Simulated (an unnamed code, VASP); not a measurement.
One calculation of Si, two programs

```
Si
1.0
     3.92021    0.00000    0.00000
    -1.96011    3.39500    0.00000
     0.00000    0.00000    6.14219
Si
4
Cartesian
  0.0000 2.2633 0.5313
  1.9601 1.1317 3.6024
  0.0000 2.2633 2.5398
  1.9601 1.1317 5.6109
```

Alike in both runs: task single point; functional PBE; k mesh 12 × 12 × 6; occupations gaussian, width 0.05 eV; no spin polarisation.

|  | VASP | unnamed code |
| --- | --- | --- |
| version | VASP 6.6.1 | unnamed code |
| potentials or method | VASP PAW PBE potentials, release 64 (Si), cutoff 520 eV | scalar-relativistic, plane waves, PAW |
| valence electrons in the cell | 16 | 16 |

VASP gave:

- gap on the k mesh at the Fermi level (eV): none
- pressure (GPa): 7.4
- traceless stress, the component that is largest in VASP (GPa): 31.06
- rms of the force components (eV/Å): 4.110

Problem. What did the unnamed code give for the same quantities?

Solution. gap on the k mesh at the Fermi level (eV): none; pressure (GPa): 7.6; traceless stress, the component that is largest in VASP (GPa): 31.25; rms of the force components (eV/Å): 4.134.

Atom by atom the forces differ by 0.024 eV/Å (rms over components). A gap of «none» marks a metal or a gap that the smearing closes.

Cost of the runs:

- unnamed code: 4.2 s of wall time on 2 threads of an Arm Neoverse N1, started by `dft run input.yaml --threads 2 --pin off --max-ram 4096MiB --backend cpu --events-out ev --progress --plain --runs-dir out`.

Each time is that of a single run on a host shared with other jobs, which can slow it. A run may also have computed things that aren't shown. The unnamed code was a development build. These times show the scale of the cost.
